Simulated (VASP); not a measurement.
# W19Se36 (a cell with a defect) in VASP: single point with PBE

Aim: the single point of W19Se36 (a cell with a defect) with PBE.

Program: VASP 6.6.1. These are calculated values, not measurements. Logs are shortened: lines on timing, memory, paths and dates and some standing lists are left out, and cuts for length are marked.

## Step 1: The cell of the first run

The cell holds a defect, 55 atoms: a = 9.750 Å, b = 9.750 Å, c = 12.826 Å, α = 90.00°, β = 90.00°, γ = 120.00°.

## Step 2: Single point, PBE

INCAR

```
PREC = Accurate
ENCUT = 400
EDIFF = 1E-6
ISMEAR = -1
SIGMA = 0.01
LREAL = Auto
LASPH = T
NELM = 120
ALGO = Normal
ISIF = 2
LWAVE = F
LCHARG = T
GGA = PE
LELF = T
LVHAR = T
NELECT = 478.0
NBANDS = 274
GGA_COMPAT = F
```

KPOINTS

```
Automatic mesh
0
Gamma
  1 1 1
  0.25 0.25 0.25
```

POSCAR

```
W19Se36
1.0
    9.7497821442      0.0000000848      0.0000000000
   -4.8748911455      8.4435589758      0.0000000000
    0.0000000000      0.0000000000     12.8261208339
W Se
19 36
Direct
    0.2259484521      0.1129272954      0.7472436200
    0.1059635254      0.2186078717      0.2514338461
    0.2189102699      0.4416288907      0.7461506710
    0.1055750513      0.5527709557      0.2519861417
    0.2267797393      0.7790079602      0.7472336352
    0.1097391808      0.8879240286      0.2514825912
    0.5604545553      0.1127687338      0.7482293822
    0.4396037824      0.2169735648      0.2511484313
    0.5585520180      0.4430816657      0.7474618522
    0.4317281946      0.5481615851      0.2570361557
    0.5598433963      0.7774099563      0.7512054314
    0.4406785354      0.8903406471      0.2522438802
    0.8940546967      0.1177344257      0.7467770938
    0.7711493391      0.2187447619      0.2512940187
    0.8915231734      0.4427461621      0.7462953127
    0.7734512127      0.5527210400      0.2513337816
    0.9013563501      0.7826104230      0.7418444902
    0.7748376240      0.8897988497      0.2521796886
    0.6591730591      0.6701510192     -0.0070051168
    0.1144678802      0.2209882361      0.8816347514
    0.2181483774      0.1089934167      0.3845643349
    0.1142458970      0.2218920301      0.6124525537
    0.2171805057      0.1096609508      0.1174351599
    0.1129868543      0.5562342293      0.8795592143
    0.2110304660      0.4391492177      0.3872575957
    0.1141896742      0.5559954934      0.6131917447
    0.2141052309      0.4410534556      0.1192959118
    0.1188132554      0.8908467209      0.8800159705
    0.2179759981      0.7770776034      0.3848647837
    0.1216541711      0.8924127333      0.6115840416
    0.2182513739      0.7753612438      0.1191037325
    0.4481143519      0.2214836914      0.8810862977
    0.5499860788      0.1097808546      0.3857438695
    0.4499927953      0.2237899131      0.6149075152
    0.5513420390      0.1096537464      0.1174467234
    0.4302811002      0.5413670999      0.8792751405
    0.5505156770      0.4408086606      0.3848963892
    0.4478903563      0.5558012323      0.6162823397
    0.5426560978      0.4423600322      0.1212561100
    0.4481972805      0.8900375881      0.8812015035
    0.5502971095      0.7768285667      0.3850850310
    0.4518848605      0.8876591798      0.6164902505
    0.5416447649      0.7679949461      0.1235829561
    0.7811525041      0.2231981472      0.8811060099
    0.8828167611      0.1084739649      0.3846790719
    0.7805859622      0.2220518918      0.6129783940
    0.8833204699      0.1097915875      0.1181215409
    0.7907465139      0.5626573137      0.8767834855
    0.8818644932      0.4427869534      0.3840813424
    0.7814966345      0.5554175639      0.6129793911
    0.8834015280      0.4422440546      0.1186883948
    0.7982424081      0.8973184139      0.8755575299
    0.8848428962      0.7764896327      0.3834879947
    0.7812002005      0.8901205871      0.6149310000
    0.8890297654      0.7798200794      0.1184857495
```

Potentials or basis: VASP PAW PBE potentials, release 64 (W_sv, Se).

Launch:

```sh
$ cat potpaw_PBE.64/W_sv/POTCAR potpaw_PBE.64/Se/POTCAR > POTCAR
$ mpirun -np 1 vasp_std > vasp.out
```

OUTCAR:

```text
PREC = Accurate
   ENCUT = 400
   EDIFF = 1E-6
   ISMEAR = -1
   LREAL = Auto
   LASPH = T
   NELM = 120
   ISIF = 2
   GGA = PE
   NELECT = 478.0

 ion  position               nearest neighbor table
   1  0.226  0.113  0.747-  20 2.53  28 2.53  34 2.54  22 2.54  32 2.54  30 2.55  17 3.19   9 3.23
                             3 3.24  13 3.26   5 3.26   7 3.26
   2  0.106  0.219  0.251-  27 2.53  23 2.53  21 2.53  47 2.54  45 2.54  25 2.55  10 3.20  18 3.22
                             6 3.24   4 3.26   8 3.26  14 3.27
   3  0.219  0.442  0.746-  36 2.47  26 2.52  22 2.53  24 2.53  20 2.55  38 2.55  13 3.16  15 3.20
                             1 3.24   5 3.25  11 3.30   9 3.30
   4  0.106  0.553  0.252-  27 2.52  25 2.54  31 2.54  49 2.54  51 2.54  29 2.55  10 3.20  16 3.24
                             6 3.25  14 3.26   2 3.26  12 3.28
   5  0.227  0.779  0.747-  28 2.52  24 2.53  42 2.53  30 2.54  40 2.54  26 2.55  17 3.19   3 3.25
                             7 3.25  11 3.26   1 3.26  15 3.27
   6  0.110  0.888  0.251-  29 2.52  31 2.52  55 2.53  21 2.53  23 2.54  53 2.54   8 3.21  12 3.21
                             2 3.24   4 3.25  16 3.27  18 3.27
   7  0.560  0.113  0.748-  44 2.53  32 2.53  34 2.53  40 2.54  46 2.54  42 2.54  15 3.22  13 3.23
                             9 3.23   5 3.25   1 3.26  11 3.27
   8  0.440  0.217  0.251-  33 2.52  35 2.52  39 2.53  21 2.53  23 2.54  37 2.55  12 3.19   6 3.21
                            14 3.22   2 3.26  16 3.26  10 3.27
   9  0.559  0.443  0.747-  34 2.51  38 2.53  32 2.54  50 2.55  36 2.56  48 2.57   7 3.23   1 3.23
[... 4 lines left out ...]
                             7 3.27  13 3.29   3 3.30  17 3.31
  12  0.441  0.890  0.252-  43 2.51  33 2.52  35 2.53  29 2.54  31 2.54  41 2.54   8 3.19  14 3.21
                             6 3.21  18 3.26   4 3.28  10 3.29
  13  0.894  0.118  0.747-  52 2.49  46 2.52  44 2.52  22 2.54  20 2.54  54 2.56   3 3.16  15 3.18
                             7 3.23   1 3.26  11 3.29  17 3.30
  14  0.771  0.219  0.251-  35 2.53  47 2.53  45 2.54  51 2.54  33 2.54  49 2.55  12 3.21   8 3.22
                            18 3.23  16 3.25   4 3.26   2 3.27
  15  0.892  0.443  0.746-  48 2.51  46 2.53  24 2.53  44 2.54  26 2.54  50 2.54  13 3.18   3 3.20
                             7 3.22   9 3.25  17 3.27   5 3.27
  16  0.773  0.553  0.251-  49 2.51  51 2.52  53 2.54  37 2.55  55 2.57  39 2.57   4 3.24  14 3.25
                             8 3.26   6 3.27  18 3.28  10 3.31
  17  0.901  0.783  0.742-  30 2.50  52 2.52  54 2.52  50 2.53  48 2.54  28 2.55   5 3.19   1 3.19
                            15 3.27  13 3.30  11 3.31   9 3.33
  18  0.775  0.890  0.252-  45 2.51  53 2.53  47 2.53  41 2.55  55 2.55  43 2.57   2 3.22  14 3.23
                            12 3.26   6 3.27  16 3.28  10 3.34
  19  0.659  0.670  0.993-  36 2.43  52 2.45  43 2.47  48 2.51  55 2.52  39 2.53
  20  0.114  0.221  0.882-   1 2.53  13 2.54   3 2.55
  21  0.218  0.109  0.385-   6 2.53   2 2.53   8 2.53
  22  0.114  0.222  0.612-   3 2.53  13 2.54   1 2.54
  23  0.217  0.110  0.117-   2 2.53   6 2.54   8 2.54
  24  0.113  0.556  0.880-   3 2.53  15 2.53   5 2.53
  25  0.211  0.439  0.387-  10 2.50   4 2.54   2 2.55
[... 8 lines left out ...]
  34  0.450  0.224  0.615-   9 2.51   7 2.53   1 2.54
  35  0.551  0.110  0.117-   8 2.52  14 2.53  12 2.53
  36  0.430  0.541  0.879-  19 2.43   3 2.47   9 2.56  11 2.59
[... 5 lines left out ...]
  42  0.452  0.888  0.616-  11 2.53   5 2.53   7 2.54
  43  0.542  0.768  0.124-  19 2.47  12 2.51  10 2.52  18 2.57
  44  0.781  0.223  0.881-  13 2.52   7 2.53  15 2.54
  45  0.883  0.108  0.385-  18 2.51  14 2.54   2 2.54
  46  0.781  0.222  0.613-  13 2.52  15 2.53   7 2.54
  47  0.883  0.110  0.118-  14 2.53  18 2.53   2 2.54
  48  0.791  0.563  0.877-  15 2.51  19 2.51  17 2.54   9 2.57
  49  0.882  0.443  0.384-  16 2.51   4 2.54  14 2.55
  50  0.781  0.555  0.613-  17 2.53  15 2.54   9 2.55
  51  0.883  0.442  0.119-  16 2.52   4 2.54  14 2.54
  52  0.798  0.897  0.876-  19 2.45  13 2.49  17 2.52  11 2.57
  53  0.885  0.776  0.383-  18 2.53  16 2.54   6 2.54
  54  0.781  0.890  0.615-  17 2.52  11 2.56  13 2.56
  55  0.889  0.780  0.118-  19 2.52   6 2.53  18 2.55  16 2.57

  LATTYP: Found a hexagonal cell.
 ALAT       =     9.7497821442
 C/A-ratio  =     1.3155289671

  Lattice vectors:

 A1 = (   9.7497821442,   0.0000000848,   0.0000000000)
 A2 = (  -4.8748911455,   8.4435589758,   0.0000000000)
 A3 = (   0.0000000000,   0.0000000000,  12.8261208339)

Analysis of symmetry for initial positions (statically):
=====================================================================
 Subroutine PRICEL returns:
 Original cell was already a primitive cell.

 Routine SETGRP: Setting up the symmetry group for a
 hexagonal supercell.

 Subroutine GETGRP returns: Found  1 space group operations
 (whereof  1 operations were pure point group operations)
 out of a pool of 24 trial point group operations.

The static configuration has the point symmetry C_1 .

Analysis of symmetry for dynamics (positions and initial velocities):
[... 160 lines left out ...]

  Length of vectors
     0.118433471  0.118433471  0.077965896

  Shift w.r.t. Gamma in fractional coordinates (k-lattice)
     0.250000000  0.250000000  0.250000000

 Subroutine IBZKPT returns following result:
 ===========================================

 Found      6 irreducible k-points:

 Following reciprocal coordinates:
            Coordinates               Weight
  0.250000  0.250000  0.250000      2.000000
 -0.250000  0.500000  0.250000      2.000000
  0.500000  0.250000  0.250000      2.000000
 -0.250000 -0.250000  0.250000      2.000000
  0.250000  0.500000  0.250000      2.000000
  0.500000 -0.250000  0.250000      2.000000
   k-points           NKPTS =      6   k-points in BZ     NKDIM =      6   number of bands    NBANDS=    274
   number of dos      NEDOS =    301   number of ions     NIONS =     55
   total plane-waves  NPLWV = 344064
   dimension x,y,z NGX =    64 NGY =   64 NGZ =   84
   dimension x,y,z NGXF=   128 NGYF=  128 NGZF=  168
   ions per type =              19  36
   NGX,Y,Z   is equivalent  to a cutoff of  10.91, 10.91, 10.89 a.u.
   NGXF,Y,Z  is equivalent  to a cutoff of  21.83, 21.83, 21.78 a.u.
 SYSTEM =  unknown system
   PREC   = accura    normal or accurate (medium, high low for compatibility)
   ISTART =      0    job   : 0-new  1-cont  2-samecut
   ICHARG =      2    charge: 1-file 2-atom 10-const
   ISPIN  =      1    spin polarized calculation?
   LNONCOLLINEAR =      F non collinear calculations
   LSORBIT =      F    spin-orbit coupling
   LASPH  =      T    aspherical Exc in radial PAW
   ENCUT  =  400.0 eV  29.40 Ry    5.42 a.u.  15.90 15.90 20.92*2*pi/ulx,y,z
   NELM   =    120;   NELMIN=  2; NELMDL= -5     # of ELM steps
   EDIFF  = 0.1E-05   stopping-criterion for ELM
   LREAL  =      T    real-space projection
   EDIFFG = 0.1E-04   stopping-criterion for IOM
   NSW    =      0    number of steps for IOM
   IBRION =     -1    ionic relax: 0-MD 1-quasi-New 2-CG
   NFREE  =      0    steps in history (QN), initial steepest desc. (CG)
   ISIF   =      2    stress and relaxation
   ISYM   =      2    0-nonsym 1-usesym 2-fastsym
   POTIM  = 0.5000    time-step for ionic-motion
   TEBEG  =    0.0;   TEEND  =   0.0 temperature during run
   PSTRESS=    0.0 pullay stress
   NELECT =     478.0000    total number of electrons
   NUPDOWN=      -1.0000    fix difference up-down
   EMIN   =  10.00;   EMAX   =-10.00  energy-range for DOS
   EFERMI =   0.00;   METHOD = LEGACY
   ISMEAR =    -1;   SIGMA  =   0.01  broadening in eV -4-tet -1-fermi 0-gaus
   EFERMI_NEDOS =   21; number of points for ismear=-14 and -15
   IALGO  =     38    algorithm
   IMIX   =      4    mixing-type and parameters
     AMIX     =   0.40;   BMIX     =  1.00
     AMIX_MAG =   1.60;   BMIX_MAG =  1.00
  volume/ion in A,a.u.               =      19.20       129.55
  Fermi-wavevector in a.u.,A,eV,Ry     =   1.257030  2.375442 21.498887  1.580124
  Thomas-Fermi vector in A             =   2.390709
   LORBIT       =      0    0 simple, 1 ext, 2 COOP (PROOUT), +10 PAW based schemes
   GGA     = PE    functional components
   LHFCALC =     F    Hartree Fock is set to
   AEXX    =    0.0000 exact exchange contribution
   IVDW    =     0    specifies the selected vdW correction
   LEPSILON=     F    determine dielectric tensor
   LRPA    =     F    only Hartree local field effects (RPA)
 non-spin polarized calculation
  energy-cutoff  :      400.00
  volume of cell :     1055.88
 maximum number of plane-waves:     19189
   NGX = 31   NGY = 31   NGZ = 41

 number of electron     477.9999992 magnetization

 Free energy of the ion-electron system (eV)
  ---------------------------------------------------
  ext. energy  EPLUGINS =         0.00000000
  ---------------------------------------------------
  free energy    TOTEN  =      -422.32970877 eV

  energy without entropy =     -422.32318741  energy(sigma->0) =     -422.32644809

 E-fermi :   6.8893     XC(G=0): -11.0607

 val. band max:        6.8746553546   @ k =  -0.2500   0.5000   0.2500
 cond. band min:       6.9051634562   @ k =   0.2500   0.5000   0.2500
 fundamental gap:      0.0305081016
 Fermi energy:         6.8892768719

 k-point     1 :       0.2500    0.2500    0.2500
  band No.  band energies     occupation
      1     -68.0262      2.00000
      2     -67.6437      2.00000
      3     -67.6184      2.00000
      4     -67.5879      2.00000
      5     -67.5837      2.00000
      6     -67.5524      2.00000
[... 1513 lines left out ...]
    250       8.6446      0.00000
    251       8.6859      0.00000
 [bands above 251 left out]

------------------------ aborting loop because EDIFF is reached ----------------------------------------

  FORCE on cell =-STRESS in cart. coord.  units (eV):
  Direction    XX          YY          ZZ          XY          YZ          ZX
  --------------------------------------------------------------------------------------
  -------------------------------------------------------------------------------------
  Total       -1.5233280     -3.8362325    -14.5804371      0.2667534     -0.5133512     -2.5779674
  in kB       -2.3114698     -5.8210284    -22.1240863      0.4047668     -0.7789496     -3.9117603
  external PRESSURE =     -10.0855282 kB  Pullay stress =       0.0000000 kB

 VOLUME and BASIS-vectors are now :
 -----------------------------------------------------------------------------
  energy-cutoff  :      400.00
  volume of cell :     1055.88
      direct lattice vectors                 reciprocal lattice vectors
     9.749782144  0.000000085  0.000000000     0.102566394  0.059216736  0.000000000
    -4.874891146  8.443558976  0.000000000    -0.000000001  0.118433471  0.000000000
     0.000000000  0.000000000 12.826120834     0.000000000  0.000000000  0.077965896

 POSITION                                       TOTAL-FORCE (eV/Angst)
 -----------------------------------------------------------------------------------
      1.65244      0.95351      9.58424         0.135843     -0.093924     -0.015698
     -0.03257      1.84583      3.22492        -0.188780      0.087044     -0.001136
     -0.01857      3.72892      9.57022         0.135279     -0.075732      0.005463
     -1.66536      4.66735      3.23200        -0.109396      0.123699     -0.005144
     -1.58653      6.57760      9.58411         0.118366     -0.105626     -0.028541
     -3.25860      7.49724      3.22555        -0.154577      0.091050      0.006712
[... 47 lines left out ...]
      3.27729      7.51579      7.88718        -0.049020      0.041092     -0.039623
      4.86631      6.58446      1.51971         0.076117     -0.078448     -0.006648
 -----------------------------------------------------------------------------------
    total drift:                                0.007545      0.030377     -0.014530

  FREE ENERGIE OF THE ION-ELECTRON SYSTEM (eV)
  ---------------------------------------------------
  free  energy   TOTEN  =      -422.3297087670 eV

  energy  without entropy=     -422.3231874137  energy(sigma->0) =     -422.32644809
```

Run time: 49 min. Hardware: 1 thread of Intel Xeon Platinum 8375C at 2.90GHz (Ice Lake), shared host; peak memory 1.2 GiB.

Results:

```
Free energy   : -422.3297 eV
Largest force : 0.214 eV/Å
```

Forces on the atoms (eV/Å):
```
W    0.136 -0.094 -0.016
W   -0.189  0.087 -0.001
W    0.135 -0.076  0.005
W   -0.109  0.124 -0.005
W    0.118 -0.106 -0.029
W   -0.155  0.091  0.007
W    0.174 -0.107 -0.003
W   -0.118  0.078  0.026
W    0.153 -0.040  0.062
W   -0.096  0.149 -0.026
W    0.107 -0.067 -0.078
W   -0.212  0.018 -0.021
W    0.112 -0.132 -0.008
W   -0.150  0.099 -0.026
W    0.187 -0.047 -0.014
W   -0.103  0.049  0.012
W    0.144 -0.113 -0.016
W   -0.160 -0.029 -0.053
W    0.061 -0.034  0.021
Se  -0.099  0.048 -0.063
Se   0.066 -0.038  0.017
Se  -0.050  0.028 -0.027
Se   0.095 -0.030  0.071
Se  -0.054  0.046  0.105
Se   0.052 -0.048  0.040
Se  -0.098  0.032 -0.049
Se   0.079 -0.036 -0.003
Se  -0.086  0.047  0.046
Se   0.091 -0.049  0.045
Se  -0.038  0.055 -0.043
Se   0.039 -0.047 -0.091
Se  -0.064  0.038  0.039
Se   0.064 -0.044  0.038
Se  -0.065  0.008 -0.061
Se   0.057 -0.041 -0.100
Se  -0.052  0.119 -0.013
Se   0.034 -0.050  0.038
Se  -0.056  0.045 -0.042
Se   0.121 -0.081 -0.006
Se  -0.053  0.043  0.081
Se   0.067 -0.036  0.051
Se  -0.077  0.062 -0.014
Se   0.010  0.087 -0.009
Se  -0.072  0.038  0.101
Se   0.072 -0.013  0.051
Se  -0.079  0.069 -0.055
Se   0.067 -0.022  0.008
Se  -0.047 -0.037  0.049
Se   0.081 -0.055  0.053
Se  -0.084  0.035 -0.043
Se   0.076 -0.050 -0.062
Se  -0.129  0.076  0.016
Se   0.070 -0.013  0.041
Se  -0.049  0.041 -0.040
Se   0.076 -0.078 -0.007
```

Caveat: the k points lie up to 0.74 Å⁻¹ apart; the cell carries a net charge on a neutralising background, which shifts energy and pressure; the cell is charged against a uniform background, so pressure and absolute levels hang on convention; spin-orbit coupling is left out, which moves the levels of the heavy elements.
